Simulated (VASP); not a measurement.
# LiC6 (P6/mmm) in VASP: a series of runs

The runs below take LiC6 through relaxation of shape and atoms at fixed volume, with PBEsol.

All numbers are computed with VASP 6.6.1; they aren't measurements. Logs are shortened: lines on timing, memory, paths and dates and some standing lists are left out, and cuts for length are marked.

### Step 1. The cell of the first run

Symmetry: P6/mmm, No. 191, hexagonal system. The conventional cell has a = 4.237 Å, b = 4.237 Å, c = 3.332 Å, α = 90.00°, β = 90.00°, γ = 120.00°. Within 2.9 Å of Li (site symmetry 6/mmm) lie 12 C at 2.19 Å. Within 1.9 Å of C (site symmetry m2m) lie 3 C at 1.41 Å.

### Step 2. Relaxation of shape and atoms at fixed volume, PBEsol (7.40 Å³/atom)

INCAR reads:

```
PREC = Accurate
ENCUT = 600
EDIFF = 1E-6
ISMEAR = 0
SIGMA = 0.1
LREAL = F
LASPH = T
NELM = 80
ALGO = Normal
ISIF = 4
LWAVE = F
LCHARG = F
GGA = PS
IBRION = 2
NSW = 50
EDIFFG = -0.01
```

KPOINTS reads:

```
regular mesh
0
Gamma
  12 12 10
```

POSCAR reads:

```
LiC6
1.0
    4.2370980766      0.0000000000      0.0000000000
   -2.1185490383      3.6694345726      0.0000000000
    0.0000000000      0.0000000000      3.3315057906
Li C
1 6
Direct
    0.0000000000      0.0000000000      0.0000000000
    0.0000000000      0.3338031510      0.5000000000
    0.6661968490      0.6661968490      0.5000000000
    0.3338031510      0.0000000000      0.5000000000
    0.0000000000      0.6661968490      0.5000000000
    0.3338031510      0.3338031510      0.5000000000
    0.6661968490      0.0000000000      0.5000000000
```

Potentials or basis: VASP PAW PBE potentials, release 64 (Li_sv, C).

Command:

```bash
$ cat potpaw_PBE.64/Li_sv/POTCAR potpaw_PBE.64/C/POTCAR > POTCAR
$ mpirun -np 1 vasp_std > vasp.out
```

OUTCAR:

```text
PREC = Accurate
   ENCUT = 600
   EDIFF = 1E-6
   ISMEAR = 0
   LREAL = F
   LASPH = T
   NELM = 80
   ISIF = 4
   GGA = PS
   IBRION = 2
   NSW = 50
   EDIFFG = -0.01

 ion  position               nearest neighbor table
   1  0.000  0.000  0.000-   2 2.19   3 2.19   5 2.19   6 2.19   2 2.19   3 2.19   5 2.19   6 2.19
                             4 2.19   4 2.19   7 2.19   7 2.19
   2  0.000  0.334  0.500-   5 1.41   7 1.41   6 1.41   1 2.19   1 2.19
   3  0.666  0.666  0.500-   6 1.41   7 1.41   5 1.41   1 2.19   1 2.19
   4  0.334  0.000  0.500-   7 1.41   6 1.41   5 1.41   1 2.19   1 2.19
   5  0.000  0.666  0.500-   2 1.41   4 1.41   3 1.41   1 2.19   1 2.19
   6  0.334  0.334  0.500-   3 1.41   4 1.41   2 1.41   1 2.19   1 2.19
   7  0.666  0.000  0.500-   4 1.41   3 1.41   2 1.41   1 2.19   1 2.19

  LATTYP: Found a hexagonal cell.
 ALAT       =     4.2370980766
 C/A-ratio  =     0.7862706339

  Lattice vectors:

 A1 = (   4.2370980766,   0.0000000000,   0.0000000000)
 A2 = (  -2.1185490383,   3.6694345726,   0.0000000000)
 A3 = (   0.0000000000,   0.0000000000,   3.3315057906)

Analysis of symmetry for initial positions (statically):
=====================================================================
 Subroutine PRICEL returns:
 Original cell was already a primitive cell.

 Routine SETGRP: Setting up the symmetry group for a
 hexagonal supercell.

 Subroutine GETGRP returns: Found 24 space group operations
 (whereof 24 operations were pure point group operations)
 out of a pool of 24 trial point group operations.

The static configuration has the point symmetry D_6h.

Analysis of symmetry for dynamics (positions and initial velocities):
=====================================================================
 Subroutine PRICEL returns:
 Original cell was already a primitive cell.

 Routine SETGRP: Setting up the symmetry group for a
 hexagonal supercell.

 Subroutine GETGRP returns: Found 24 space group operations
 (whereof 24 operations were pure point group operations)
 out of a pool of 24 trial point group operations.

The dynamic configuration has the point symmetry D_6h.

 Subroutine INISYM returns: Found 24 space group operations
 (whereof 24 operations are pure point group operations),
 and found     1 'primitive' translations

----------------------------------------------------------------------------------------

                                     Primitive cell

  volume of cell :      51.7974

  direct lattice vectors                    reciprocal lattice vectors
     4.237098077  0.000000000  0.000000000     0.236010586  0.136260775  0.000000000
    -2.118549038  3.669434573  0.000000000     0.000000000  0.272521551  0.000000000
     0.000000000  0.000000000  3.331505791     0.000000000  0.000000000  0.300164569

  length of vectors
     4.237098077  4.237098077  3.331505791     0.272521551  0.272521551  0.300164569

  position of ions in fractional coordinates (direct lattice)
     0.000000000  0.000000000  0.000000000
     0.000000000  0.333803151  0.500000000
     0.666196849  0.666196849  0.500000000
     0.333803151  0.000000000  0.500000000
     0.000000000  0.666196849  0.500000000
     0.333803151  0.333803151  0.500000000
     0.666196849  0.000000000  0.500000000

  ion indices of the primitive-cell ions
   primitive index   ion index
                 1           1
                 2           2
                 3           3
                 4           4
                 5           5
                 6           6
                 7           7

----------------------------------------------------------------------------------------

 KPOINTS: regular mesh

Automatic generation of k-mesh.
 Grid dimensions read from file:
 generate k-points for:   12   12   10

 Generating k-lattice:

  Cartesian coordinates                     Fractional coordinates (reciprocal lattice)
     0.019667549  0.011355065  0.000000000     0.083333333  0.000000000  0.000000000
     0.000000000  0.022710129  0.000000000     0.000000000  0.083333333  0.000000000
     0.000000000  0.000000000  0.030016457     0.000000000  0.000000000  0.100000000

  Length of vectors
     0.022710129  0.022710129  0.030016457

  Shift w.r.t. Gamma in fractional coordinates (k-lattice)
     0.000000000  0.000000000  0.000000000

 Subroutine IBZKPT returns following result:
 ===========================================

 Found    114 irreducible k-points:

 Following reciprocal coordinates:
            Coordinates               Weight
  0.000000  0.000000  0.000000      1.000000
  0.083333  0.000000  0.000000      6.000000
  0.166667  0.000000  0.000000      6.000000
  0.250000 -0.000000  0.000000      6.000000
  0.333333  0.000000  0.000000      6.000000
  0.416667  0.000000  0.000000      6.000000
[... 16 lines left out ...]
  0.250000 -0.000000  0.100000     12.000000
  0.333333  0.000000  0.100000     12.000000
 [... further k-points ...]
   k-points           NKPTS =    114   k-points in BZ     NKDIM =    114   number of bands    NBANDS=     17
   number of dos      NEDOS =    301   number of ions     NIONS =      7
   total plane-waves  NPLWV =  36288
   dimension x,y,z NGX =    36 NGY =   36 NGZ =   28
   dimension x,y,z NGXF=    72 NGYF=   72 NGZF=   56
   ions per type =               1   6
   NGX,Y,Z   is equivalent  to a cutoff of  14.12, 14.12, 13.97 a.u.
   NGXF,Y,Z  is equivalent  to a cutoff of  28.25, 28.25, 27.94 a.u.
 SYSTEM =  unknown system
   PREC   = accura    normal or accurate (medium, high low for compatibility)
   ISTART =      0    job   : 0-new  1-cont  2-samecut
   ICHARG =      2    charge: 1-file 2-atom 10-const
   ISPIN  =      1    spin polarized calculation?
   LNONCOLLINEAR =      F non collinear calculations
   LSORBIT =      F    spin-orbit coupling
   LASPH  =      T    aspherical Exc in radial PAW
   ENCUT  =  600.0 eV  44.10 Ry    6.64 a.u.   8.46  8.46  6.65*2*pi/ulx,y,z
   NELM   =     80;   NELMIN=  2; NELMDL= -5     # of ELM steps
   EDIFF  = 0.1E-05   stopping-criterion for ELM
   LREAL  =      F    real-space projection
   EDIFFG = -.1E-01   stopping-criterion for IOM
   NSW    =     50    number of steps for IOM
   IBRION =      2    ionic relax: 0-MD 1-quasi-New 2-CG
   NFREE  =      1    steps in history (QN), initial steepest desc. (CG)
   ISIF   =      4    stress and relaxation
   ISYM   =      2    0-nonsym 1-usesym 2-fastsym
   POTIM  = 0.5000    time-step for ionic-motion
   TEBEG  =    0.0;   TEEND  =   0.0 temperature during run
   PSTRESS=    0.0 pullay stress
   NELECT =      27.0000    total number of electrons
   NUPDOWN=      -1.0000    fix difference up-down
   EMIN   =  10.00;   EMAX   =-10.00  energy-range for DOS
   EFERMI =   0.00;   METHOD = LEGACY
   ISMEAR =     0;   SIGMA  =   0.10  broadening in eV -4-tet -1-fermi 0-gaus
   EFERMI_NEDOS =   21; number of points for ismear=-14 and -15
   IALGO  =     38    algorithm
   IMIX   =      4    mixing-type and parameters
     AMIX     =   0.40;   BMIX     =  1.00
     AMIX_MAG =   1.60;   BMIX_MAG =  1.00
  volume/ion in A,a.u.               =       7.40        49.94
  Fermi-wavevector in a.u.,A,eV,Ry     =   1.317528  2.489768 23.618098  1.735881
  Thomas-Fermi vector in A             =   2.447563
   LORBIT       =      0    0 simple, 1 ext, 2 COOP (PROOUT), +10 PAW based schemes
   GGA     = PS    functional components
   LHFCALC =     F    Hartree Fock is set to
   AEXX    =    0.0000 exact exchange contribution
   IVDW    =     0    specifies the selected vdW correction
   LEPSILON=     F    determine dielectric tensor
   LRPA    =     F    only Hartree local field effects (RPA)
 conjugate gradient relaxation of ions
 non-spin polarized calculation
 Gauss-broadening in eV      SIGMA  =   0.10
  energy-cutoff  :      600.00
  volume of cell :       51.80
 maximum number of plane-waves:      1747
 NGX is ok and might be reduce to    36
   NGX = 17   NGY = 17   NGZ = 13

--------------------------------------- Ionic step        1  -------------------------------------------

 number of electron      26.9999993 magnetization

 Free energy of the ion-electron system (eV)
  ---------------------------------------------------
  ext. energy  EPLUGINS =         0.00000000
  ---------------------------------------------------
  free energy    TOTEN  =       -59.85210434 eV

  energy without entropy =      -59.84893914  energy(sigma->0) =      -59.85052174

------------------------ aborting loop because EDIFF is reached ----------------------------------------

  FORCE on cell =-STRESS in cart. coord.  units (eV):
  Direction    XX          YY          ZZ          XY          YZ          ZX
  --------------------------------------------------------------------------------------
  -------------------------------------------------------------------------------------
  Total        7.4237959      7.4237959      2.8933197      0.0000000     -0.0000000      0.0000000
  in kB      229.6298636    229.6298636     89.4950006      0.0000000     -0.0000000      0.0000000
  external PRESSURE =     182.9182426 kB  Pullay stress =       0.0000000 kB
[... 149 lines left out ...]
  energy  without entropy=      -59.8897405580  energy(sigma->0) =      -59.89141712

--------------------------------------- Ionic step        5  -------------------------------------------

 number of electron      26.9999997 magnetization

 Free energy of the ion-electron system (eV)
  ---------------------------------------------------
  ext. energy  EPLUGINS =         0.00000000
  ---------------------------------------------------
  free energy    TOTEN  =       -59.89324939 eV

  energy without entropy =      -59.88988380  energy(sigma->0) =      -59.89156659

 E-fermi :   7.3819     XC(G=0): -11.3197

 val. band max:        7.3496833150   @ k =   0.2500   0.1667   0.5000
 cond. band min:       7.4185617270   @ k =   0.0833   0.0000   0.0000
 fundamental gap:      0.0688784120
 Fermi energy:         7.3818933217

 k-point     1 :       0.0000    0.0000    0.0000
  band No.  band energies     occupation
      1     -39.0701      2.00000
      2     -13.7138      2.00000
      3      -6.9691      2.00000
      4      -6.9691      2.00000
      5      -6.5473      2.00000
      6      -6.5473      2.00000
[... 9 lines left out ...]
     16      10.0010      0.00000
     17      13.8220      0.00000
[... 443 lines left out ...]
      1     -39.0691      2.00000
      2     -12.8251      2.00000
      3     -10.2789      2.00000
      4      -8.2653      2.00000
      5      -7.1825      2.00000
      6      -3.7485      2.00000
[... 9 lines left out ...]
     16      11.1475      0.00000
     17      13.7235      0.00000

 [... further k-points ...]

------------------------ aborting loop because EDIFF is reached ----------------------------------------

  FORCE on cell =-STRESS in cart. coord.  units (eV):
  Direction    XX          YY          ZZ          XY          YZ          ZX
  --------------------------------------------------------------------------------------
  -------------------------------------------------------------------------------------
  Total        3.5689544      3.5689544      3.5719183     -0.0000000      0.0000000      0.0000000
  in kB      110.3934587    110.3934587    110.4851381     -0.0000000      0.0000000      0.0000000
  external PRESSURE =     110.4240185 kB  Pullay stress =       0.0000000 kB
[... 22 lines left out ...]
  FREE ENERGIE OF THE ION-ELECTRON SYSTEM (eV)
  ---------------------------------------------------
  free  energy   TOTEN  =       -59.8932493934 eV

  energy  without entropy=      -59.8898837956  energy(sigma->0) =      -59.89156659

 reached required accuracy - stopping structural energy minimisation
```

It took 5 min on 1 thread of Intel Xeon 8259CL, shared host; peak memory 0.25 GiB.

What came out:

| Quantity | Value |
| --- | --- |
| Free energy | -59.8932 eV |
| Energy gained by relaxing | 5.9 meV/atom |
| Ionic steps | 5 |
| Pressure after relaxing | 11.0 GPa |
| Band gap on the k mesh | zero (an odd number of electrons rules out a gap without spin polarisation) |

The path:
```
step  energy change (eV)  largest force (eV/Å)  pressure (GPa)  volume (Å³)
   1              0.0000                0.0174           18.29        51.80
   2             -0.0403                0.0239           10.03        51.80
   3             -0.0411                0.0200           11.04        51.80
   4             -0.0410                0.0702           11.03        51.80
   5             -0.0411                0.0004           11.04        51.80
```

Final structure:
```
Li C
1.0
     4.27599    0.00000    0.00000
    -2.13799    3.70311    0.00000
     0.00000    0.00000    3.27118
Li C
1 6
Direct
  0.00000 0.00000 0.00000
  0.00000 0.33393 0.50000
  0.66607 0.66607 0.50000
  0.33393 0.00000 0.50000
  0.00000 0.66607 0.50000
  0.33393 0.33393 0.50000
  0.66607 0.00000 0.50000
```

Caveat: the cutoff is under 1.25 times the usual one of these potentials, so pressure, stress and relaxed cells hold a basis-set (Pulay) error; the PAW data sets were made with another functional, which shifts forces and pressure a little; an odd number of electrons without spin polarisation forces a metal; a magnetic or distorted state may lie lower.

(Part 1 of 2 ends here.)

The gap in the log of VASP goes by the Fermi energy; the results here count the filled bands.